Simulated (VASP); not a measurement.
# Which magnetic order does CrPdO2 take?, part 2 of 3

Is CrPdO2 a ferromagnet or an antiferromagnet at this level? The start is a computed cell from the Materials Project.

VASP 6.6.1, plane waves and PAW; the level of theory is named at each step.

So far. Step 2 (Magnetic order, 4 atoms, start order ferro): The largest moment at the end is 2.93 μB, and the moments of the cell sum to 2.84 μB.

## Step 3: Magnetic order, 8 atoms, start order antiferro q=(0,0,1/2)

This step: PBE, DFT+U (Cr d 3.5 eV), spin-polarised, from moments of both signs; plane waves and PAW (Cr_pv, Pd, O) (VASP 6.6.1).

System of this step: CrPdO2. The structure is trigonal, space group R-3m (No. 166). Conventional cell: a = 2.944 Å, b = 2.944 Å, c = 18.058 Å, α = 90.00°, β = 90.00°, γ = 120.00°. Nearest to Cr lie 6 O at 1.97 Å. Pd has 2 O at 2.01 Å nearest. O has 3 Cr at 1.97 Å and 1 Pd at 2.01 Å nearest. Farther neighbours and most contacts between anions are not listed.

Contents of INCAR:

```
SYSTEM = CrPdO2
PREC = Accurate
ENCUT = 480
EDIFF = 1E-06
NELM = 150
ISMEAR = -1
SIGMA = 0.02
LREAL = .FALSE.
ALGO = Normal
GGA = PE
NBANDS = 43
ISPIN = 2
MAGMOM = 3 -3 0 0 0 0 0 0
LDAU = .TRUE.
LDAUTYPE = 2
LDAUL = 2 -1 -1
LDAUU = 3.5 0 0
LDAUJ = 0 0 0
LDAUPRINT = 1
LASPH = .TRUE.
LMAXMIX = 4
LORBIT = 11
LWAVE = .FALSE.
LCHARG = .TRUE.
KPAR = 4
AMIX = 0.2
BMIX = 1E-04
AMIX_MAG = 0.8
BMIX_MAG = 1E-04
```

Contents of POSCAR:

```
CrPdO2
1.0
    1.4720562901      0.8498920953      6.0193976397
   -1.4720562901      0.8498920953      6.0193976397
    0.0000000000     -3.3995683814     12.0387952794
Cr Pd O
2 2 4
Direct
    0.5000000000      0.5000000000      0.2500000000
    0.5000000000      0.5000000000      0.7500000000
    0.0000000000      0.0000000000      0.0000000000
    0.0000000000      0.0000000000      0.5000000000
    0.8886740900      0.8886740900      0.4443370450
    0.8886740900      0.8886740900      0.9443370450
    0.1113259100      0.1113259100      0.0556629550
    0.1113259100      0.1113259100      0.5556629550
```

Contents of KPOINTS:

```
Automatic mesh
0
Gamma
10 10 5
0 0 0
```

Potentials, in the order of the species: Cr_pv, Pd and O (PBE family, release 64).

The run is started by

```sh
> mpirun -np 4 vasp_std
```

What it wrote:

```text
[banner, memory and clock lines left out]
running    4 mpi-ranks, on    1 nodes
 distrk:  each k-point on    1 cores,    4 groups
 distr:  one band on    1 cores,    1 groups

 POSCAR found type information on POSCAR CrPdO
 POSCAR found :  3 types and       8 ions
 LDA part: xc-table for (Slater+PW92), standard interpolation
|                                                                             |
|           W    W    AA    RRRRR   N    N  II  N    N   GGGG   !!!           |
|           W    W   A  A   R    R  NN   N  II  NN   N  G    G  !!!           |
|           W    W  A    A  R    R  N N  N  II  N N  N  G       !!!           |
|           W WW W  AAAAAA  RRRRR   N  N N  II  N  N N  G  GGG   !            |
|           WW  WW  A    A  R   R   N   NN  II  N   NN  G    G                |
|           W    W  A    A  R    R  N    N  II  N    N   GGGG   !!!           |
|                                                                             |
|     Your reciprocal lattice and k-lattice belong to different lattice       |
|     classes:                                                                |
|                                                                             |
|        The reciprocal lattice is base-centered monoclinic,                  |
|        whereas your k-lattice is rhombohedral (trigonal).                   |
|                                                                             |
|     Results are often still useful ...                                      |
|                                                                             |

 POSCAR, INCAR and KPOINTS ok, starting setup
 FFT: planning ... GRIDC
 FFT: planning ... GRID_SOFT
 FFT: planning ... GRID
 WAVECAR not read
 entering main loop
       N       E                     dE             d eps       ncg     rms          rms(c)
DAV:   1     0.763859904969E+03    0.76386E+03   -0.35103E+04 24908   0.160E+03
DAV:   2     0.138732322175E+02   -0.74999E+03   -0.71221E+03 25408   0.467E+02
DAV:   3    -0.625759615098E+02   -0.76449E+02   -0.74494E+02 29704   0.153E+02
DAV:   4    -0.649608074704E+02   -0.23848E+01   -0.23570E+01 29009   0.261E+01
DAV:   5    -0.650078617869E+02   -0.47054E-01   -0.47002E-01 30184   0.381E+00    0.401E+01
DAV:   6    -0.625375477423E+02    0.24703E+01   -0.65002E+01 36751   0.518E+01    0.498E+01
DAV:   7    -0.554256277586E+02    0.71119E+01   -0.81436E+01 35870   0.497E+01    0.217E+01
DAV:   8    -0.553955942960E+02    0.30033E-01   -0.75521E+00 32698   0.170E+01    0.143E+01
DAV:   9    -0.559484685759E+02   -0.55287E+00   -0.26107E+00 32812   0.120E+01    0.989E+00
DAV:  10    -0.558034952458E+02    0.14497E+00   -0.33377E-01 28701   0.476E+00    0.598E+00
DAV:  11    -0.560265264635E+02   -0.22303E+00   -0.34718E-01 30945   0.795E+00    0.201E+00
DAV:  12    -0.560693524378E+02   -0.42826E-01   -0.51054E-02 29880   0.219E+00    0.833E-01
DAV:  13    -0.560696318070E+02   -0.27937E-03   -0.85036E-03 29945   0.732E-01    0.420E-01
DAV:  14    -0.560678477620E+02    0.17840E-02   -0.23725E-03 30745   0.443E-01    0.321E-01
DAV:  15    -0.560674795274E+02    0.36823E-03   -0.29991E-03 33522   0.700E-01    0.190E-01
DAV:  16    -0.560679200798E+02   -0.44055E-03   -0.11502E-03 29990   0.214E-01    0.945E-02
DAV:  17    -0.560678518151E+02    0.68265E-04   -0.24315E-04 31004   0.181E-01    0.575E-02
DAV:  18    -0.560678944591E+02   -0.42644E-04   -0.69036E-05 30162   0.612E-02    0.261E-02
DAV:  19    -0.560678967564E+02   -0.22973E-05   -0.13975E-05 28090   0.290E-02    0.176E-02
DAV:  20    -0.560678973639E+02   -0.60749E-06   -0.25743E-06 24781   0.156E-02
   1 F= -.56067897E+02 E0= -.56065080E+02  d E =-.563444E-02  mag=     0.0000
```

Wall time 16 min (4 MPI ranks of Intel Xeon 6975P-C (Granite Rapids), shared host); peak memory 4.4 GiB.

Parts of OUTCAR (step 3):

```text
  LATTYP: Found a base centered monoclinic cell.
 ALAT       =    12.1582012680
 B/A-ratio  =     0.2421503408
 C/A-ratio  =     0.4194166933
 COS(beta)  =    -0.1398055644

 Subroutine GETGRP returns: Found  4 space group operations
 (whereof  4 operations were pure point group operations)

The static configuration has the point symmetry C_2h.

 Found    141 irreducible k-points:

   k-points           NKPTS =    141   k-points in BZ     NKDIM =    141   number of bands    NBANDS=     43

   dimension x,y,z NGX =    48 NGY =   48 NGZ =   90
   dimension x,y,z NGXF=    96 NGYF=   96 NGZF=  180

   ENCUT  =  480.0 eV  35.28 Ry    5.94 a.u.  11.17 11.17 22.35*2*pi/ulx,y,z

   NELECT =      68.0000    total number of electrons

atom =   1  type =  1  l = 2

 onsite density matrix

spin component  1

  0.7153  0.0000  0.0000  0.3003  0.0000
  0.0000  0.5438  0.0045 -0.0000  0.2949
  0.0000  0.0045  0.9425  0.0000 -0.0040
  0.3003 -0.0000  0.0000  0.5404 -0.0000
  0.0000  0.2949 -0.0040 -0.0000  0.7278

spin component  2

  0.1249  0.0000 -0.0000 -0.0905 -0.0000
  0.0000  0.1650  0.0003  0.0000 -0.0874
 -0.0000  0.0003  0.0453 -0.0000 -0.0018
 -0.0905  0.0000 -0.0000  0.1707  0.0000
 -0.0000 -0.0874 -0.0018  0.0000  0.1246

 occupancies and eigenvectors

  o =  0.0451  v =  0.0000  0.0000  0.0000  0.0000  0.0000 -0.0000  0.0705  0.9925 -0.0000  0.1002      0.0000  0.0000  0.0000  0.0000  0.0000  0.0000  0.0000  0.0000  0.0000  0.0000
  o =  0.0545  v =  0.0000  0.0000  0.0000  0.0000  0.0000 -0.7891  0.0000 -0.0000 -0.6143  0.0000      0.0000  0.0000  0.0000  0.0000  0.0000  0.0000  0.0000  0.0000  0.0000  0.0000
  o =  0.0553  v =  0.0000  0.0000  0.0000  0.0000  0.0000  0.0000  0.6184 -0.1223  0.0000  0.7763      0.0000  0.0000  0.0000  0.0000  0.0000  0.0000  0.0000  0.0000  0.0000  0.0000
  o =  0.2345  v =  0.0000  0.0000  0.0000  0.0000  0.0000  0.0000  0.7827  0.0072 -0.0000 -0.6224      0.0000  0.0000  0.0000  0.0000  0.0000  0.0000  0.0000  0.0000  0.0000  0.0000
  o =  0.2412  v =  0.0000  0.0000  0.0000  0.0000  0.0000 -0.6143  0.0000  0.0000  0.7891 -0.0000      0.0000  0.0000  0.0000  0.0000  0.0000  0.0000  0.0000  0.0000  0.0000  0.0000
  o =  0.3151  v = -0.6001  0.0000  0.0000  0.7999  0.0000  0.0000  0.0000  0.0000  0.0000  0.0000      0.0000  0.0000  0.0000  0.0000  0.0000  0.0000  0.0000  0.0000  0.0000  0.0000
  o =  0.3269  v =  0.0000  0.8055 -0.0097  0.0000 -0.5925  0.0000  0.0000  0.0000  0.0000  0.0000      0.0000  0.0000  0.0000  0.0000  0.0000  0.0000  0.0000  0.0000  0.0000  0.0000
  o =  0.9406  v = -0.7999  0.0000 -0.0000 -0.6001 -0.0000  0.0000  0.0000  0.0000  0.0000  0.0000      0.0000  0.0000  0.0000  0.0000  0.0000  0.0000  0.0000  0.0000  0.0000  0.0000
  o =  0.9424  v =  0.0000 -0.1448 -0.9728  0.0000 -0.1808  0.0000  0.0000  0.0000  0.0000  0.0000      0.0000  0.0000  0.0000  0.0000  0.0000  0.0000  0.0000  0.0000  0.0000  0.0000
  o =  0.9448  v =  0.0000 -0.5746  0.2315  0.0000 -0.7850  0.0000  0.0000  0.0000  0.0000  0.0000      0.0000  0.0000  0.0000  0.0000  0.0000  0.0000  0.0000  0.0000  0.0000  0.0000

atom =   2  type =  1  l = 2

 onsite density matrix

spin component  1

  0.1249 -0.0000  0.0000 -0.0905 -0.0000
 -0.0000  0.1650  0.0003 -0.0000 -0.0874
  0.0000  0.0003  0.0453  0.0000 -0.0018
 -0.0905 -0.0000  0.0000  0.1707  0.0000
 -0.0000 -0.0874 -0.0018  0.0000  0.1246

spin component  2

  0.7153  0.0000 -0.0000  0.3003  0.0000
  0.0000  0.5438  0.0045  0.0000  0.2949
 -0.0000  0.0045  0.9425  0.0000 -0.0040
  0.3003  0.0000  0.0000  0.5404 -0.0000
  0.0000  0.2949 -0.0040 -0.0000  0.7278

 occupancies and eigenvectors

  o =  0.0451  v =  0.0000 -0.0705 -0.9925 -0.0000 -0.1002  0.0000  0.0000  0.0000  0.0000  0.0000      0.0000  0.0000  0.0000  0.0000  0.0000  0.0000  0.0000  0.0000  0.0000  0.0000
  o =  0.0545  v = -0.7891  0.0000  0.0000 -0.6143 -0.0000  0.0000  0.0000  0.0000  0.0000  0.0000      0.0000  0.0000  0.0000  0.0000  0.0000  0.0000  0.0000  0.0000  0.0000  0.0000
  o =  0.0553  v =  0.0000 -0.6184  0.1223  0.0000 -0.7763  0.0000  0.0000  0.0000  0.0000  0.0000      0.0000  0.0000  0.0000  0.0000  0.0000  0.0000  0.0000  0.0000  0.0000  0.0000
  o =  0.2345  v =  0.0000 -0.7827 -0.0072  0.0000  0.6224  0.0000  0.0000  0.0000  0.0000  0.0000      0.0000  0.0000  0.0000  0.0000  0.0000  0.0000  0.0000  0.0000  0.0000  0.0000
  o =  0.2412  v =  0.6143  0.0000  0.0000 -0.7891 -0.0000  0.0000  0.0000  0.0000  0.0000  0.0000      0.0000  0.0000  0.0000  0.0000  0.0000  0.0000  0.0000  0.0000  0.0000  0.0000
  o =  0.3151  v =  0.0000  0.0000  0.0000  0.0000  0.0000 -0.6001  0.0000 -0.0000  0.7999  0.0000      0.0000  0.0000  0.0000  0.0000  0.0000  0.0000  0.0000  0.0000  0.0000  0.0000
  o =  0.3269  v =  0.0000  0.0000  0.0000  0.0000  0.0000  0.0000  0.8055 -0.0097  0.0000 -0.5925      0.0000  0.0000  0.0000  0.0000  0.0000  0.0000  0.0000  0.0000  0.0000  0.0000
  o =  0.9406  v =  0.0000  0.0000  0.0000  0.0000  0.0000 -0.7999  0.0000  0.0000 -0.6001 -0.0000      0.0000  0.0000  0.0000  0.0000  0.0000  0.0000  0.0000  0.0000  0.0000  0.0000
  o =  0.9424  v =  0.0000  0.0000  0.0000  0.0000  0.0000  0.0000 -0.1448 -0.9728  0.0000 -0.1808      0.0000  0.0000  0.0000  0.0000  0.0000  0.0000  0.0000  0.0000  0.0000  0.0000
  o =  0.9448  v =  0.0000  0.0000  0.0000  0.0000  0.0000  0.0000 -0.5746  0.2315  0.0000 -0.7850      0.0000  0.0000  0.0000  0.0000  0.0000  0.0000  0.0000  0.0000  0.0000  0.0000

 E-fermi :   7.1098

 spin component 1
 k-point     1 :       0.0000    0.0000    0.0000
  band No.  band energies     occupation
    ...
     30       5.3698      1.00000
     31       5.9023      1.00000
     32       5.9328      1.00000
     33       6.0473      1.00000
     34       6.7527      1.00000
     35       7.9587      0.00000
     36       9.5269      0.00000
     37      10.0327      0.00000
     38      10.1465      0.00000
     39      10.2004      0.00000
    ...

 k-point     2 :       0.1000    0.0000    0.0000
  band No.  band energies     occupation
    ...
     30       5.4138      1.00000
     31       5.8405      1.00000
     32       5.8952      1.00000
     33       6.0684      1.00000
     34       6.3598      1.00000
     35       7.7854      0.00000
     36       9.7169      0.00000
     37       9.8874      0.00000
     38      10.1724      0.00000
     39      10.4310      0.00000
    ...

 k-point     3 :       0.2000    0.0000    0.0000
  band No.  band energies     occupation
    ...
     30       5.4893      1.00000
     31       5.5895      1.00000
     32       5.7642      1.00000
     33       5.7781      1.00000
     34       6.1867      1.00000
     35       7.6665      0.00000
     36       9.6324      0.00000
     37      10.0769      0.00000
     38      10.1948      0.00000
     39      10.7672      0.00000
    ...

 k-point     4 :       0.3000    0.0000   -0.0000
  band No.  band energies     occupation
    ...
     30       5.6541      1.00000
     31       5.7250      1.00000
     32       5.9268      1.00000
     33       6.0466      1.00000
     34       6.1960      1.00000
     35       7.6618      0.00000
     36       9.6047      0.00000
     37      10.1385      0.00000
     38      10.4921      0.00000
     39      10.8732      0.00000
    ...

  Total        5.1222690      4.3284025      4.1778814      0.0000000      0.2993433      0.0000000
  in kB       90.8135141     76.7389288     74.0703168      0.0000000      5.3071038      0.0000000
  external PRESSURE =      80.5409199 kB  Pullay stress =       0.0000000 kB

  energy-cutoff  :      480.00
  volume of cell :       90.37
      direct lattice vectors                 reciprocal lattice vectors
     1.472056290  0.849892095  6.019397640     0.339660924  0.196103326  0.055376527
    -1.472056290  0.849892095  6.019397640    -0.339660924  0.196103326  0.055376527
     0.000000000 -3.399568381 12.038795279     0.000000000 -0.196103326  0.027688263

 POSITION                                       TOTAL-FORCE (eV/Angst)
 -----------------------------------------------------------------------------------
      0.00000     -0.00000      9.02910         0.000000      0.000000      0.000000
      0.00000     -1.69978     15.04849        -0.000000      0.000000      0.000000
      0.00000      0.00000      0.00000        -0.000000      0.000000      0.000000
      0.00000     -1.69978      6.01940        -0.000000      0.000000      0.000000
      0.00000     -0.00000     16.04785        -0.000000      0.061778      0.621124
      0.00000     -1.69978     22.06725        -0.000000      0.061778      0.621124
      0.00000     -0.00000      2.01034        -0.000000     -0.061778     -0.621124
      0.00000     -1.69978      8.02974        -0.000000     -0.061778     -0.621124
 -----------------------------------------------------------------------------------
    total drift:                               -0.000000     -0.000000      0.000000

  FREE ENERGIE OF THE ION-ELECTRON SYSTEM (eV)
  ---------------------------------------------------
  free  energy   TOTEN  =       -56.0678973639 eV

  energy  without entropy=      -56.0622629238  energy(sigma->0) =      -56.06508014

 total charge
# of ion       s       p       d       tot
------------------------------------------
    1        0.316   6.378   4.067  10.761
    2        0.316   6.378   4.067  10.761
    3        0.441   0.419   8.446   9.305
    4        0.441   0.419   8.446   9.305
    5        1.559   3.515   0.000   5.074
    6        1.559   3.515   0.000   5.074
    7        1.559   3.515   0.000   5.074
    8        1.559   3.515   0.000   5.074
--------------------------------------------------
tot          7.749  27.653  25.026  60.427

 magnetization (x)
# of ion       s       p       d       tot
------------------------------------------
    1        0.019   0.028   2.834   2.881
    2       -0.019  -0.028  -2.834  -2.881
    3        0.000   0.000   0.000   0.000
    4        0.000   0.000   0.000   0.000
    5       -0.001  -0.010   0.000  -0.011
    6        0.001   0.010   0.000   0.011
    7       -0.001  -0.010   0.000  -0.011
    8        0.001   0.010   0.000   0.011
--------------------------------------------------
tot          0.000   0.000   0.000   0.000

[... 6 further parts left out ...]
```

The magnetic state follows from one typed start and may not be the lowest.

This step gave:

```yaml
electronic_cycles: 20
electrons: 68
free_energy_toten: -56.0679 eV
energy_at_zero_smearing: -56.0651 eV
fermi_energy: 7.110 eV
```

Spin moment in the PAW sphere by atom:

| atom | spin moment in the PAW sphere (μB) |
| --- | --- |
| Cr1 | 2.88 |
| Cr2 | -2.88 |
| Pd3 | 0.00 |
| Pd4 | 0.00 |
| O5 | -0.01 |
| O6 | 0.01 |
| O7 | -0.01 |
| O8 | 0.01 |

Force by atom:

| atom | x (eV/Å) | y (eV/Å) | z (eV/Å) | size |
| --- | --- | --- | --- | --- |
| Cr1 | 0.000 | 0.000 | 0.000 | 0.000 |
| Cr2 | 0.000 | 0.000 | 0.000 | 0.000 |
| Pd3 | 0.000 | 0.000 | 0.000 | 0.000 |
| Pd4 | 0.000 | 0.000 | 0.000 | 0.000 |
| O5 | 0.000 | 0.062 | 0.621 | 0.624 |
| O6 | 0.000 | 0.062 | 0.621 | 0.624 |
| O7 | 0.000 | -0.062 | -0.621 | 0.624 |
| O8 | 0.000 | -0.062 | -0.621 | 0.624 |

Spin density in the ac plane at fractional y = 0.000, with atoms of Pd within 0.2 Å of it.

Ten even steps from '_' (-8.04 × 1e-2 e/Å³) to '@' (7.97 × 1e-2 e/Å³), each cell a mean:
```
++====++==============++%%%%++==++
==++====++++========----++@@%%====
======++++++++++====--::--++%%++::
--====++++++++++++====--::::==**++
++======++++++++++++++====----==++
==========++++++++++++++==========
====--======++++++++++++++======++
++++==----====++++++++++++++======
::++##==::::--====++++++++++++====
==--##@@++------====++++++++======
====++@@@@++==--========++++====++
++++==++##**++==============++====
==++++==++++++++++++++==....==++++
++++++++====++++++++****==__..++++
++++++++++++====++++**##**==..==##
**++++++==++++====++++**####++--==
==++++++++==++++++==++++++****++==
++++++++++++==++++++==++++++++++++
++++**++++++++==++++++==++++++++==
====++****++++++==++++++==++++++++
**==::++####**++++====++++++++++++
++##::__==******++++++====++++++++
++++==____==++**++++++++++==++++==
==++++==::--==++++++++++++++==++++
```
Columns run along a (6.3 Å), rows up along c (12.5 Å). Atoms in or near the plane, at fractional coordinates: Pd at (0.00, 0.00), Pd at (0.00, 0.50).

Valence density in the ac plane at fractional y = 0.000, with atoms of Pd within 0.2 Å of it. It is the smooth field of the valence electrons, not physical close to the nuclei.

Values in e/Å³, 13 rows by 16 columns, each cell a mean:
```
3.1 4.2 3.0 1.4 0.6 0.7 0.7 0.5 0.3 0.3 0.7 2.2 3.9 3.3 1.5 1.3
1.1 0.7 1.3 1.6 1.2 0.5 0.2 0.2 0.1 0.1 0.1 0.2 0.7 2.4 3.8 2.8
1.0 0.7 0.4 0.2 0.3 0.3 0.3 0.2 0.1 0.1 0.1 0.1 0.1 0.2 0.4 0.8
0.5 0.3 0.2 0.2 0.1 0.1 0.1 0.1 0.2 0.2 0.2 0.2 0.2 0.3 0.5 0.6
2.1 2.9 1.8 0.6 0.2 0.1 0.1 0.1 0.1 0.2 0.4 0.8 1.0 0.8 0.5 0.9
1.1 1.7 3.8 4.3 2.4 0.7 0.2 0.2 0.3 0.4 0.4 0.5 1.3 2.7 3.5 2.5
4.8 3.4 1.5 1.0 1.7 1.7 0.9 0.4 0.3 0.5 1.3 2.3 2.1 1.2 1.6 3.6
1.1 2.2 2.9 2.2 1.0 0.4 0.3 0.3 0.2 0.2 0.3 0.8 2.7 4.5 3.6 1.5
1.5 0.7 0.4 0.6 0.7 0.5 0.3 0.2 0.1 0.1 0.1 0.1 0.2 0.5 1.5 2.2
0.4 0.5 0.3 0.2 0.1 0.1 0.2 0.2 0.2 0.1 0.1 0.1 0.1 0.2 0.3 0.3
1.4 1.0 0.4 0.2 0.1 0.1 0.1 0.1 0.1 0.2 0.4 0.4 0.4 0.3 0.5 1.1
1.5 3.4 4.2 2.4 0.7 0.2 0.1 0.2 0.2 0.2 0.3 0.8 1.6 2.1 1.6 0.9
3.2 1.4 1.5 3.0 3.2 1.7 0.6 0.3 0.3 0.7 1.1 1.0 0.8 1.6 3.4 4.5
```
Columns run along a (6.3 Å), rows up along c (12.5 Å). Atoms in or near the plane, at fractional coordinates: Pd at (0.00, 0.00), Pd at (0.00, 0.50).

The largest moment at the end is 2.88 μB, and the moments of the cell sum to 0.00 μB.

[end of part 2 of 3]

[Lines on the potential files, build, host, timing and source positions are cut from VASP's logs without a mark.]

[Logs are printed without paths, hosts, clocks, repeated set-up lines and the standing remarks that a program may print on its own settings, such as how far it seeks lower states.]

[Hosts, paths, dates, database ids (printed as entryN), source tags and the programs' standing remarks are cut or masked in the printed files.]

[Runs that stopped without an error message from VASP are left out.]

[In band tables of VASP the shares of atoms and orbitals are scaled to a sum of 1 inside the atoms' spheres.]
